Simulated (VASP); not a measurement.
# YSb (Fm-3m) in VASP: notebook

Runs on YSb. Level: PBEsol. Tasks: relaxation of cell and atoms.

Program: VASP 6.6.1. These are calculated values, not measurements. Logs are shortened: lines on timing, memory, paths and dates and some standing lists are left out, and cuts for length are marked.

### Step 1. The cell of the first run

Symmetry: Fm-3m, No. 225, cubic system. Conventional cell: a = 6.117 Å, b = 6.117 Å, c = 6.117 Å, α = 90.00°, β = 90.00°, γ = 90.00°. Within 4.0 Å of Y (site symmetry m-3m) lie 6 Sb at 3.06 Å. Within 4.0 Å of Sb (site symmetry m-3m) lie 6 Y at 3.06 Å.

### Step 2. Relaxation of cell and atoms, PBEsol, target pressure 10 GPa, at which the enthalpy is minimised

INCAR

```
ALGO     = Normal         # electronic algorithm
EDIFF    = 1E-6           # SCF threshold, eV
EDIFFG   = -0.002         # ionic threshold
ENCUT    = 600            # plane-wave cutoff, eV
GGA      = PS             # functional
IBRION   = 2              # ionic algorithm
ISIF     = 3              # what is computed and relaxed
ISMEAR   = -1             # smearing method
LASPH    = True           # aspherical terms in the spheres
LCHARG   = False          # write CHGCAR
LREAL    = False          # projectors in reciprocal space
LWAVE    = False          # write WAVECAR
NELM     = 100            # most SCF steps
NSW      = 100            # ionic steps
PREC     = Accurate       # precision mode
PSTRESS  = 100.0        
SIGMA    = 0.05           # smearing width, eV
```

KPOINTS

```
k-points
0
Gamma
  14 14 14
```

POSCAR

```
YSb
1.0
    0.0000000000      3.0584590350      3.0584590350
    3.0584590350      0.0000000000      3.0584590350
    3.0584590350      3.0584590350      0.0000000000
Y Sb
1 1
Direct
    0.5000000000      0.5000000000      0.5000000000
    0.0000000000      0.0000000000      0.0000000000
```

Potentials or basis: VASP PAW PBE potentials, release 64 (Y_sv, Sb).

On the command line:

```bash
$ cat potpaw_PBE.64/Y_sv/POTCAR potpaw_PBE.64/Sb/POTCAR > POTCAR
$ mpirun -np 1 vasp_std > vasp.out
```

OUTCAR:

```text
EDIFF = 1E-6
   EDIFFG = -0.002
   ENCUT = 600
   GGA = PS
   IBRION = 2
   ISIF = 3
   ISMEAR = -1
   LASPH = True
   LREAL = False
   NELM = 100
   NSW = 100
   PREC = Accurate
   PSTRESS = 100.0

 ion  position               nearest neighbor table
   1  0.500  0.500  0.500-   2 3.06   2 3.06   2 3.06   2 3.06   2 3.06   2 3.06
   2  0.000  0.000  0.000-   1 3.06   1 3.06   1 3.06   1 3.06   1 3.06   1 3.06

  LATTYP: Found a face centered cubic cell.
 ALAT       =     6.1169180700

  Lattice vectors:

 A1 = (   0.0000000000,   3.0584590350,   3.0584590350)
 A2 = (   3.0584590350,   0.0000000000,   3.0584590350)
 A3 = (   3.0584590350,   3.0584590350,   0.0000000000)

Analysis of symmetry for initial positions (statically):
=====================================================================
 Subroutine PRICEL returns:
 Original cell was already a primitive cell.

 Routine SETGRP: Setting up the symmetry group for a
 face centered cubic supercell.

 Subroutine GETGRP returns: Found 48 space group operations
 (whereof 48 operations were pure point group operations)
 out of a pool of 48 trial point group operations.

The static configuration has the point symmetry O_h .

Analysis of symmetry for dynamics (positions and initial velocities):
=====================================================================
 Subroutine PRICEL returns:
 Original cell was already a primitive cell.

 Routine SETGRP: Setting up the symmetry group for a
 face centered cubic supercell.

 Subroutine GETGRP returns: Found 48 space group operations
 (whereof 48 operations were pure point group operations)
 out of a pool of 48 trial point group operations.

The dynamic configuration has the point symmetry O_h .

 Subroutine INISYM returns: Found 48 space group operations
 (whereof 48 operations are pure point group operations),
 and found     1 'primitive' translations

----------------------------------------------------------------------------------------

                                     Primitive cell

  volume of cell :      57.2187

  direct lattice vectors                    reciprocal lattice vectors
     0.000000000  3.058459035  3.058459035    -0.163481019  0.163481019  0.163481019
     3.058459035  0.000000000  3.058459035     0.163481019 -0.163481019  0.163481019
     3.058459035  3.058459035  0.000000000     0.163481019  0.163481019 -0.163481019

  length of vectors
     4.325314247  4.325314247  4.325314247     0.283157431  0.283157431  0.283157431

  position of ions in fractional coordinates (direct lattice)
     0.500000000  0.500000000  0.500000000
     0.000000000  0.000000000  0.000000000

  ion indices of the primitive-cell ions
   primitive index   ion index
                 1           1
                 2           2

----------------------------------------------------------------------------------------

 KPOINTS: k-points

Automatic generation of k-mesh.
 Grid dimensions read from file:
 generate k-points for:   14   14   14

 Generating k-lattice:

  Cartesian coordinates                     Fractional coordinates (reciprocal lattice)
    -0.011677216  0.011677216  0.011677216     0.071428571  0.000000000  0.000000000
     0.011677216 -0.011677216  0.011677216     0.000000000  0.071428571  0.000000000
     0.011677216  0.011677216 -0.011677216     0.000000000  0.000000000  0.071428571

  Length of vectors
     0.020225531  0.020225531  0.020225531

  Shift w.r.t. Gamma in fractional coordinates (k-lattice)
     0.000000000  0.000000000  0.000000000

 Subroutine IBZKPT returns following result:
 ===========================================

 Found    104 irreducible k-points:

 Following reciprocal coordinates:
            Coordinates               Weight
  0.000000  0.000000  0.000000      1.000000
  0.071429  0.000000  0.000000      8.000000
  0.142857  0.000000  0.000000      8.000000
  0.214286  0.000000  0.000000      8.000000
  0.285714  0.000000  0.000000      8.000000
  0.357143  0.000000  0.000000      8.000000
[... 16 lines left out ...]
  0.214286  0.142857  0.000000     24.000000
  0.285714  0.142857  0.000000     24.000000
 [... further k-points ...]
   k-points           NKPTS =    104   k-points in BZ     NKDIM =    104   number of bands    NBANDS=     12
   number of dos      NEDOS =    301   number of ions     NIONS =      2
   total plane-waves  NPLWV =  46656
   dimension x,y,z NGX =    36 NGY =   36 NGZ =   36
   dimension x,y,z NGXF=    72 NGYF=   72 NGZF=   72
   ions per type =               1   1
   NGX,Y,Z   is equivalent  to a cutoff of  13.84, 13.84, 13.84 a.u.
   NGXF,Y,Z  is equivalent  to a cutoff of  27.67, 27.67, 27.67 a.u.
 SYSTEM =  unknown system
   PREC   = accura    normal or accurate (medium, high low for compatibility)
   ISTART =      0    job   : 0-new  1-cont  2-samecut
   ICHARG =      2    charge: 1-file 2-atom 10-const
   ISPIN  =      1    spin polarized calculation?
   LNONCOLLINEAR =      F non collinear calculations
   LSORBIT =      F    spin-orbit coupling
   LASPH  =      T    aspherical Exc in radial PAW
   ENCUT  =  600.0 eV  44.10 Ry    6.64 a.u.   8.64  8.64  8.64*2*pi/ulx,y,z
   NELM   =    100;   NELMIN=  2; NELMDL= -5     # of ELM steps
   EDIFF  = 0.1E-05   stopping-criterion for ELM
   LREAL  =      F    real-space projection
   EDIFFG = -.2E-02   stopping-criterion for IOM
   NSW    =    100    number of steps for IOM
   IBRION =      2    ionic relax: 0-MD 1-quasi-New 2-CG
   NFREE  =      1    steps in history (QN), initial steepest desc. (CG)
   ISIF   =      3    stress and relaxation
   ISYM   =      2    0-nonsym 1-usesym 2-fastsym
   POTIM  = 0.5000    time-step for ionic-motion
   TEBEG  =    0.0;   TEEND  =   0.0 temperature during run
   PSTRESS=  100.0 pullay stress
   NELECT =      16.0000    total number of electrons
   NUPDOWN=      -1.0000    fix difference up-down
   EMIN   =  10.00;   EMAX   =-10.00  energy-range for DOS
   EFERMI =   0.00;   METHOD = LEGACY
   ISMEAR =    -1;   SIGMA  =   0.05  broadening in eV -4-tet -1-fermi 0-gaus
   EFERMI_NEDOS =   21; number of points for ismear=-14 and -15
   IALGO  =     38    algorithm
   IMIX   =      4    mixing-type and parameters
     AMIX     =   0.40;   BMIX     =  1.00
     AMIX_MAG =   1.60;   BMIX_MAG =  1.00
  volume/ion in A,a.u.               =      28.61       193.07
  Fermi-wavevector in a.u.,A,eV,Ry     =   1.070538  2.023024 15.592984  1.146052
  Thomas-Fermi vector in A             =   2.206251
   LORBIT       =      0    0 simple, 1 ext, 2 COOP (PROOUT), +10 PAW based schemes
   GGA     = PS    functional components
   LHFCALC =     F    Hartree Fock is set to
   AEXX    =    0.0000 exact exchange contribution
   IVDW    =     0    specifies the selected vdW correction
   LEPSILON=     F    determine dielectric tensor
   LRPA    =     F    only Hartree local field effects (RPA)
 conjugate gradient relaxation of ions
 non-spin polarized calculation
  energy-cutoff  :      600.00
  volume of cell :       57.22
 maximum number of plane-waves:      1932
   NGX = 17   NGY = 17   NGZ = 17

--------------------------------------- Ionic step        1  -------------------------------------------

 number of electron      16.0000001 magnetization

 Free energy of the ion-electron system (eV)
  ---------------------------------------------------
  ext. energy  EPLUGINS =         0.00000000
  ---------------------------------------------------
  free energy    TOTEN  =       -13.77990084 eV

  energy without entropy =      -13.77710890  energy(sigma->0) =      -13.77850487

 E-fermi :   5.2558     XC(G=0):  -9.9430

 val. band max:        5.2419400757   @ k =   0.4286   0.3571   0.0000
 cond. band min:       5.2621936788   @ k =  -0.0714   0.0714   0.0000
 fundamental gap:      0.0202536031
 Fermi energy:         5.2558267951

 k-point     1 :       0.0000    0.0000    0.0000
  band No.  band energies     occupation
      1     -37.3847      2.00000
      2     -17.3796      2.00000
      3     -17.3796      2.00000
      4     -17.3796      2.00000
      5      -4.7175      2.00000
      6       6.0876      0.00000
      7       6.0876      0.00000
      8       6.0876      0.00000
      9       6.3414      0.00000
     10       6.3414      0.00000
     11       6.3414      0.00000
     12       7.0135      0.00000
[... 331 lines left out ...]
 k-point    24 :       0.2857    0.1429    0.0000
  band No.  band energies     occupation
      1     -37.3810      2.00000
      2     -17.4369      2.00000
      3     -17.3924      2.00000
      4     -17.3886      2.00000
      5      -4.0029      2.00000
      6       2.7551      2.00000
      7       4.1314      2.00000
      8       4.4697      2.00000
      9       6.2213      0.00000
     10       7.5167      0.00000
     11       7.9342      0.00000
     12       8.9183      0.00000

 [... further k-points ...]

------------------------ aborting loop because EDIFF is reached ----------------------------------------

  FORCE on cell =-STRESS in cart. coord.  units (eV):
  Direction    XX          YY          ZZ          XY          YZ          ZX
  --------------------------------------------------------------------------------------
  -------------------------------------------------------------------------------------
  Total        0.0262406      0.0262406      0.0262406     -0.0000000     -0.0000000      0.0000000
  in kB        0.7347605      0.7347605      0.7347605     -0.0000000     -0.0000000      0.0000000
  external PRESSURE =     -99.2652395 kB  Pullay stress =     100.0000000 kB
[... 213 lines left out ...]
  enthalpy is  TOTEN    =       -10.4279141500 eV   P V=        3.1751766171

--------------------------------------- Ionic step        7  -------------------------------------------

 number of electron      16.0000001 magnetization

 Free energy of the ion-electron system (eV)
  ---------------------------------------------------
  ext. energy  EPLUGINS =         0.00000000
  ---------------------------------------------------
  free energy    TOTEN  =       -13.59589643 eV

  energy without entropy =      -13.59285749  energy(sigma->0) =      -13.59437696

 E-fermi :   6.2459     XC(G=0): -10.4672

 val. band max:        6.2118508834   @ k =   0.0714   0.0714   0.0000
 cond. band min:       6.2494677235   @ k =   0.1429   0.0714   0.0000
 fundamental gap:      0.0376168400
 Fermi energy:         6.2459139833

 k-point     1 :       0.0000    0.0000    0.0000
  band No.  band energies     occupation
      1     -35.9303      2.00000
      2     -15.9755      2.00000
      3     -15.9755      2.00000
      4     -15.9755      2.00000
      5      -4.1831      2.00000
      6       7.3178      0.00000
      7       7.3178      0.00000
      8       7.3178      0.00000
      9       7.3559      0.00000
     10       7.3559      0.00000
     11       7.3559      0.00000
     12       8.1827      0.00000
[... 331 lines left out ...]
 k-point    24 :       0.2857    0.1429    0.0000
  band No.  band energies     occupation
      1     -35.9229      2.00000
      2     -16.0756      2.00000
      3     -15.9964      2.00000
      4     -15.9894      2.00000
      5      -3.3056      2.00000
      6       3.5953      2.00000
      7       5.0322      2.00000
      8       5.4391      2.00000
      9       7.2097      0.00000
     10       8.7269      0.00000
     11       9.2787      0.00000
     12      10.4368      0.00000

 [... further k-points ...]

------------------------ aborting loop because EDIFF is reached ----------------------------------------

  FORCE on cell =-STRESS in cart. coord.  units (eV):
  Direction    XX          YY          ZZ          XY          YZ          ZX
  --------------------------------------------------------------------------------------
  -------------------------------------------------------------------------------------
  Total        3.1707518      3.1707518      3.1707518     -0.0000000     -0.0000000     -0.0000000
  in kB      100.0900914    100.0900914    100.0900914     -0.0000000     -0.0000000     -0.0000000
  external PRESSURE =       0.0900914 kB  Pullay stress =     100.0000000 kB
[... 17 lines left out ...]
  FREE ENERGIE OF THE ION-ELECTRON SYSTEM (eV)
  ---------------------------------------------------
  free  energy   TOTEN  =       -13.5958964287 eV

  energy  without entropy=      -13.5928574903  energy(sigma->0) =      -13.59437696

  enthalpy is  TOTEN    =       -10.4279986551 eV   P V=        3.1678977735

 reached required accuracy - stopping structural energy minimisation
```

Run time: 3.8 min. Hardware: 1 thread of AMD EPYC 9R45 (Zen 5), shared host; peak memory 0.29 GiB.

What came out:

| Item | Value |
| --- | --- |
| Free energy | -13.5959 eV |
| Relaxed volume | 25.38 Å³/atom |
| Relaxed cell | a = 4.156 Å, b = 4.156 Å, c = 4.156 Å, α = 60.00°, β = 60.00°, γ = 60.00° |
| Space group after relaxing (to 0.1 Å) | Fm-3m (No. 225) |
| Energy change on relaxing (the run minimises the enthalpy) | +92.0 meV/atom |
| Ionic steps | 7 |
| Pressure after relaxing | 10.0 GPa |
| Band gap on the k mesh | zero (bands 8 and 9 overlap by 1.65 eV) |

Step by step:
```csv
step,energy change (eV),largest force (eV/Å),pressure (GPa),volume (Å³)
1,0.0000,0.0000,0.07,57.22
2,1.0063,0.0000,29.81,43.76
3,0.1714,0.0000,9.57,50.96
4,0.1828,0.0000,9.96,50.78
5,0.1905,0.0000,10.21,50.65
6,0.1768,0.0000,9.76,50.87
7,0.1840,0.0000,10.01,50.76
```

Final structure:
```xyz
2
Lattice="0.0000 2.9387 2.9387 2.9387 0.0000 2.9387 2.9387 2.9387 0.0000" Properties=species:S:1:pos:R:3 pbc="T T T"
Y     2.9387    2.9387    2.9387
Sb    0.0000    0.0000    0.0000
```

Levels at points of the mesh, in eV from the Fermi level:
```
           k point  band 4  band 5  band 6  band 7  band 8  band 9  band 10  band 11  band 12
(0.00, 0.00, 0.00)  -22.22  -10.43    1.07    1.07    1.07    1.11     1.11     1.11     1.94
(0.50, 0.00, 0.00)  -22.23   -8.43   -4.69   -2.01   -2.01    3.30     3.30     3.69     3.70
(0.50, 0.50, 0.00)  -22.29   -9.02   -3.04   -0.80   -0.56   -0.56     2.97     3.71     4.16
```

Caveat: the cell is relaxed towards a set pressure, so the run minimises the enthalpy, not the energy; the PAW data sets were made with another functional, which shifts forces and pressure a little; spin-orbit coupling is left out, which moves the levels of the heavy elements.

(Part 1 of 2 ends here.)

The gap in the log of VASP goes by the Fermi energy; the results here count the filled bands.